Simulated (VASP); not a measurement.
# PbAu2 (Fd-3m) in VASP: notebook

Runs on PbAu2. Level: r2SCAN. Tasks: single point.

Program: VASP 6.6.1. These are calculated values, not measurements. Logs are shortened: lines on timing, memory, paths and dates and some standing lists are left out, and cuts for length are marked.

## (1) The cell of the first run

It takes space group Fd-3m (No. 227, cubic). The conventional cell has a = 8.125 Å, b = 8.125 Å, c = 8.125 Å, α = 90.00°, β = 90.00°, γ = 90.00°. Within 4.4 Å of Pb (site symmetry -43m) lie 12 Au at 3.37 Å and 4 Pb at 3.52 Å. Au (site symmetry -3m) has 6 Au at 2.87 Å and 6 Pb at 3.37 Å within 3.8 Å.

## (2) Single point, r2SCAN (22.35 Å³/atom)

POSCAR

```
PbAu2
1.0
    0.0000000000      4.0622555435      4.0622555435
    4.0622555435      0.0000000000      4.0622555435
    4.0622555435      4.0622555435      0.0000000000
Pb Au
2 4
Direct
    0.0000000000      0.0000000000      0.0000000000
    0.2500000000      0.2500000000      0.2500000000
    0.6250000000      0.6250000000      0.6250000000
    0.1250000000      0.6250000000      0.6250000000
    0.6250000000      0.6250000000      0.1250000000
    0.6250000000      0.1250000000      0.6250000000
```

INCAR.step1

```
SYSTEM = PbAu2
PREC = Accurate ; ENCUT = 520
ISMEAR = 0 ; SIGMA = 0.02
LREAL = .False. ; LASPH = .True.
NELM = 60 ; NBANDS = 45
GGA = PE ; ALGO = Normal
EDIFF = 1E-4 ; LWAVE = .True.
LCHARG = .False.
```

INCAR.step2

```
SYSTEM = PbAu2
PREC = Accurate ; ENCUT = 520
EDIFF = 1E-7 ; ISMEAR = 0
SIGMA = 0.02 ; LREAL = .False.
LASPH = .True. ; NELM = 60
ALGO = Normal ; ISIF = 2
LWAVE = .False. ; LCHARG = .False.
METAGGA = R2SCAN ; LMIXTAU = .True.
NBANDS = 45 ; ISTART = 1
```

KPOINTS

```
regular mesh
0
Gamma
  8 8 8
  0 0 0
```

Potentials or basis: VASP PAW PBE potentials, release 64 (Pb_d, Au).

Command:

```bash
$ cat potpaw_PBE.64/Pb_d/POTCAR potpaw_PBE.64/Au/POTCAR > POTCAR
$ cp INCAR.step1 INCAR
$ mpirun -np 1 vasp_std > vasp.out
$ cp INCAR.step2 INCAR
$ mpirun -np 1 vasp_std > vasp.out
```

OUTCAR:

```text
SYSTEM = PbAu2
   PREC = Accurate
   ENCUT = 520
   EDIFF = 1E-7
   ISMEAR = 0
   LREAL = .False.
   LASPH = .True.
   NELM = 60
   ISIF = 2
   METAGGA = R2SCAN
   ISTART = 1

 ion  position               nearest neighbor table
   1  0.000  0.000  0.000-   3 3.37   3 3.37   3 3.37   4 3.37   5 3.37   6 3.37   6 3.37   4 3.37
                             6 3.37   5 3.37   4 3.37   5 3.37   2 3.52   2 3.52   2 3.52   2 3.52
   2  0.250  0.250  0.250-   4 3.37   5 3.37   6 3.37   3 3.37   3 3.37   3 3.37   4 3.37   4 3.37
                             5 3.37   6 3.37   5 3.37   6 3.37   1 3.52   1 3.52   1 3.52   1 3.52
   3  0.625  0.625  0.625-   4 2.87   5 2.87   6 2.87   5 2.87   6 2.87   4 2.87   1 3.37   2 3.37
                             1 3.37   2 3.37   1 3.37   2 3.37
   4  0.125  0.625  0.625-   3 2.87   5 2.87   6 2.87   3 2.87   5 2.87   6 2.87   1 3.37   2 3.37
                             2 3.37   1 3.37   2 3.37   1 3.37
   5  0.625  0.625  0.125-   3 2.87   3 2.87   4 2.87   6 2.87   6 2.87   4 2.87   1 3.37   2 3.37
                             1 3.37   2 3.37   1 3.37   2 3.37
   6  0.625  0.125  0.625-   3 2.87   5 2.87   3 2.87   4 2.87   5 2.87   4 2.87   1 3.37   2 3.37
                             1 3.37   2 3.37   1 3.37   2 3.37

  LATTYP: Found a face centered cubic cell.
 ALAT       =     8.1245110870

  Lattice vectors:

 A1 = (   0.0000000000,   4.0622555435,   4.0622555435)
 A2 = (   4.0622555435,   0.0000000000,   4.0622555435)
 A3 = (   4.0622555435,   4.0622555435,   0.0000000000)

Analysis of symmetry for initial positions (statically):
=====================================================================
 Subroutine PRICEL returns:
 Original cell was already a primitive cell.

 Routine SETGRP: Setting up the symmetry group for a
 face centered cubic supercell.

 Subroutine GETGRP returns: Found 48 space group operations
 (whereof 24 operations were pure point group operations)
 out of a pool of 48 trial point group operations.

The static configuration has the point symmetry T_d .
 The point group associated with its full space group is O_h .

Analysis of symmetry for dynamics (positions and initial velocities):
=====================================================================
 Subroutine PRICEL returns:
 Original cell was already a primitive cell.

 Routine SETGRP: Setting up the symmetry group for a
 face centered cubic supercell.

 Subroutine GETGRP returns: Found 48 space group operations
 (whereof 24 operations were pure point group operations)
 out of a pool of 48 trial point group operations.

The dynamic configuration has the point symmetry T_d .
 The point group associated with its full space group is O_h .

[... 108 lines left out ...]
   EDIFFG = 0.1E-05   stopping-criterion for IOM
   NSW    =      0    number of steps for IOM
   IBRION =     -1    ionic relax: 0-MD 1-quasi-New 2-CG
   NFREE  =      0    steps in history (QN), initial steepest desc. (CG)
   ISIF   =      2    stress and relaxation
   ISYM   =      2    0-nonsym 1-usesym 2-fastsym
   POTIM  = 0.5000    time-step for ionic-motion
   TEBEG  =    0.0;   TEEND  =   0.0 temperature during run
   PSTRESS=    0.0 pullay stress
   NELECT =      72.0000    total number of electrons
   NUPDOWN=      -1.0000    fix difference up-down
   EMIN   =  10.00;   EMAX   =-10.00  energy-range for DOS
   EFERMI =   0.00;   METHOD = LEGACY
   ISMEAR =     0;   SIGMA  =   0.02  broadening in eV -4-tet -1-fermi 0-gaus
   EFERMI_NEDOS =   21; number of points for ismear=-14 and -15
   IALGO  =     38    algorithm
   IMIX   =      4    mixing-type and parameters
     AMIX     =   0.40;   BMIX     =  1.00
     AMIX_MAG =   1.60;   BMIX_MAG =  1.00
  volume/ion in A,a.u.               =      22.35       150.79
  Fermi-wavevector in a.u.,A,eV,Ry     =   1.330684  2.514629 24.092124  1.770721
  Thomas-Fermi vector in A             =   2.459753
   LORBIT       =      0    0 simple, 1 ext, 2 COOP (PROOUT), +10 PAW based schemes
   METAGGA = R2SCAN    functional components
   LHFCALC =     F    Hartree Fock is set to
   AEXX    =    0.0000 exact exchange contribution
   IVDW    =     0    specifies the selected vdW correction
   LEPSILON=     F    determine dielectric tensor
   LRPA    =     F    only Hartree local field effects (RPA)
 non-spin polarized calculation
 Gauss-broadening in eV      SIGMA  =   0.02
  energy-cutoff  :      520.00
  volume of cell :      134.07
 maximum number of plane-waves:      3695
 NGX is ok and might be reduce to    48
   NGX = 21   NGY = 21   NGZ = 21

 number of electron      71.9999994 magnetization

 Free energy of the ion-electron system (eV)
  ---------------------------------------------------
  ext. energy  EPLUGINS =         0.00000000
  ---------------------------------------------------
  free energy    TOTEN  =      -315.27082067 eV

  energy without entropy =     -315.27081941  energy(sigma->0) =     -315.27082004

 E-fermi :   7.5385     XC(G=0): -12.0963

 val. band max:        7.4867228946   @ k =  -0.2500   0.3750   0.1250
 cond. band min:       7.5877877134   @ k =  -0.2500   0.2500   0.0000
 fundamental gap:      0.1010648189
 Fermi energy:         7.5385382435

 k-point     1 :       0.0000    0.0000    0.0000
  band No.  band energies     occupation
      1      -9.9565      2.00000
      2      -9.9565      2.00000
      3      -9.9565      2.00000
      4      -9.9329      2.00000
      5      -9.9329      2.00000
      6      -9.8194      2.00000
[... 1141 lines left out ...]
     44      14.6042      0.00000
     45      14.8121      0.00000

 [... further k-points ...]
[... 5 lines left out ...]
  --------------------------------------------------------------------------------------
  -------------------------------------------------------------------------------------
  Total       -2.1198022     -2.1198022     -2.1198022      0.0000000     -0.0000000      0.0000000
  in kB      -25.3322761    -25.3322761    -25.3322761      0.0000000     -0.0000000      0.0000000
  external PRESSURE =     -25.3322761 kB  Pullay stress =       0.0000000 kB

 VOLUME and BASIS-vectors are now :
 -----------------------------------------------------------------------------
  energy-cutoff  :      520.00
  volume of cell :      134.07
      direct lattice vectors                 reciprocal lattice vectors
     0.000000000  4.062255544  4.062255544    -0.123084330  0.123084330  0.123084330
     4.062255544  0.000000000  4.062255544     0.123084330 -0.123084330  0.123084330
     4.062255544  4.062255544  0.000000000     0.123084330  0.123084330 -0.123084330

 POSITION                                       TOTAL-FORCE (eV/Angst)
 -----------------------------------------------------------------------------------
      0.00000      0.00000      0.00000         0.000000      0.000000      0.000000
      2.03113      2.03113      2.03113        -0.000000     -0.000000     -0.000000
      5.07782      5.07782      5.07782        -0.000000      0.000000     -0.000000
      5.07782      3.04669      3.04669        -0.000000      0.000000     -0.000000
      3.04669      3.04669      5.07782        -0.000000      0.000000     -0.000000
      3.04669      5.07782      3.04669        -0.000000      0.000000     -0.000000
 -----------------------------------------------------------------------------------
    total drift:                                0.000000      0.000000     -0.000000

  FREE ENERGIE OF THE ION-ELECTRON SYSTEM (eV)
  ---------------------------------------------------
  free  energy   TOTEN  =      -315.2708206729 eV

  energy  without entropy=     -315.2708194146  energy(sigma->0) =     -315.27082004
```

OUTCAR.step1:

```text
SYSTEM = PbAu2
   PREC = Accurate
   ENCUT = 520
   ISMEAR = 0
   LREAL = .False.
   LASPH = .True.
[... 1397 lines left out ...]
      5.07782      3.04669      3.04669         0.000000      0.000000     -0.000000
      3.04669      3.04669      5.07782         0.000000      0.000000     -0.000000
      3.04669      5.07782      3.04669         0.000000      0.000000     -0.000000
 -----------------------------------------------------------------------------------
    total drift:                                0.000000      0.000000     -0.000000

  FREE ENERGIE OF THE ION-ELECTRON SYSTEM (eV)
  ---------------------------------------------------
  free  energy   TOTEN  =       -20.4667422065 eV

  energy  without entropy=      -20.4667407973  energy(sigma->0) =      -20.46674150
```

OSZICAR.step1:

```text
N       E                     dE             d eps       ncg     rms          rms(c)
DAV:   1     0.764105284218E+03    0.76411E+03   -0.34173E+04  2610   0.179E+03
DAV:   2     0.577798801412E+02   -0.70633E+03   -0.67704E+03  2743   0.473E+02
DAV:   3    -0.181441631932E+02   -0.75924E+02   -0.72311E+02  2942   0.169E+02
DAV:   4    -0.215119048659E+02   -0.33677E+01   -0.33354E+01  3048   0.341E+01
DAV:   5    -0.216458471480E+02   -0.13394E+00   -0.13391E+00  3459   0.737E+00    0.123E+01
DAV:   6    -0.205401970334E+02    0.11057E+01   -0.42923E+00  2789   0.111E+01    0.903E+00
DAV:   7    -0.204855515024E+02    0.54646E-01   -0.18023E-01  2810   0.246E+00    0.492E+00
DAV:   8    -0.204678909528E+02    0.17661E-01   -0.68307E-02  3377   0.144E+00    0.391E-01
DAV:   9    -0.204667678128E+02    0.11231E-02   -0.81765E-03  3408   0.749E-01    0.923E-02
DAV:  10    -0.204667422065E+02    0.25606E-04   -0.58073E-04  2588   0.134E-01
   1 F= -.20466742E+02 E0= -.20466742E+02  d E =-.140919E-05
```

It took 12 min on 1 thread of Intel Xeon Platinum 8488C (Sapphire Rapids), shared host; peak memory 0.44 GiB.

What came out:

- Free energy: -315.2708 eV
- Pressure: -2.5 GPa

Levels at points of the mesh, in eV from the Fermi level:
```csv
k point,band 34,band 35,band 36,band 37,band 38,band 39
"(0.00, 0.00, 0.00)",-0.62,-0.62,-0.62,0.75,1.36,1.36
"(0.50, 0.00, 0.00)",-1.58,-0.82,-0.82,1.34,1.34,1.84
"(0.50, 0.50, 0.00)",-2.97,-0.89,-0.89,2.82,2.82,4.08
```

Caveat: the PAW data sets were made with another functional, which shifts forces and pressure a little; spin-orbit coupling is left out, which moves the levels of the heavy elements.

(Continued in part 2 of 2.)
